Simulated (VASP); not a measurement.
Here is the system:

Pd is taken in the cubic space group Fm-3m (No. 225), the fcc (Cu type) structure, Pearson symbol cF4. Conventional cell: a = b = c = 3.8979 Å, α = β = γ = 90.00°. Pd on 4a has 12 Pd at 2.756 Å (cuboctahedral). (Neighbours: up to the widest gap in distance over summed covalent radii, below 1.35, at either atom.)
(The calculation used a cell of 1 atom; values per cell refer to that cell.)

All values below come from r2SCAN+rVV10, VASP's PBE PAW potentials (set 64) (plane waves; VASP). Settings: 520 eV cut-off, 16×16×16 Γ-centred mesh, first-order Methfessel-Paxton smearing of 0.10 eV, potentials Pd.

Question: Give the energy at these volumes per atom, relative to the lowest: 13.93, 14.37, 14.82, 15.26, 15.71 Å³.

Answer: 36.4, 8.3, 0.0, 8.1, 29.5 meV/atom. A third-order Birch-Murnaghan fit gives B0 = 196 GPa and B0′ = 5.6.

Measured: bulk modulus 195 GPa at 0 K (computed value off by +0.5 %), as given by Vázquez-Parga, Fernández-Martínez, Viñes, J. Chem. Theory Comput. (2023), doi:10.1021/acs.jctc.3c00612, Supporting … [zero-point energy and finite temperature contributions removed]; a 3.876 Å at 0 K (computed value off by +0.6 %), as given by Daniel Mejia-Rodriguez et al., Physical Review B (2018), arXiv:1807.09216 [static lattice: zero-point anharmonic expansion removed].

The compound is Pd in the fcc structure. It was relaxed first.
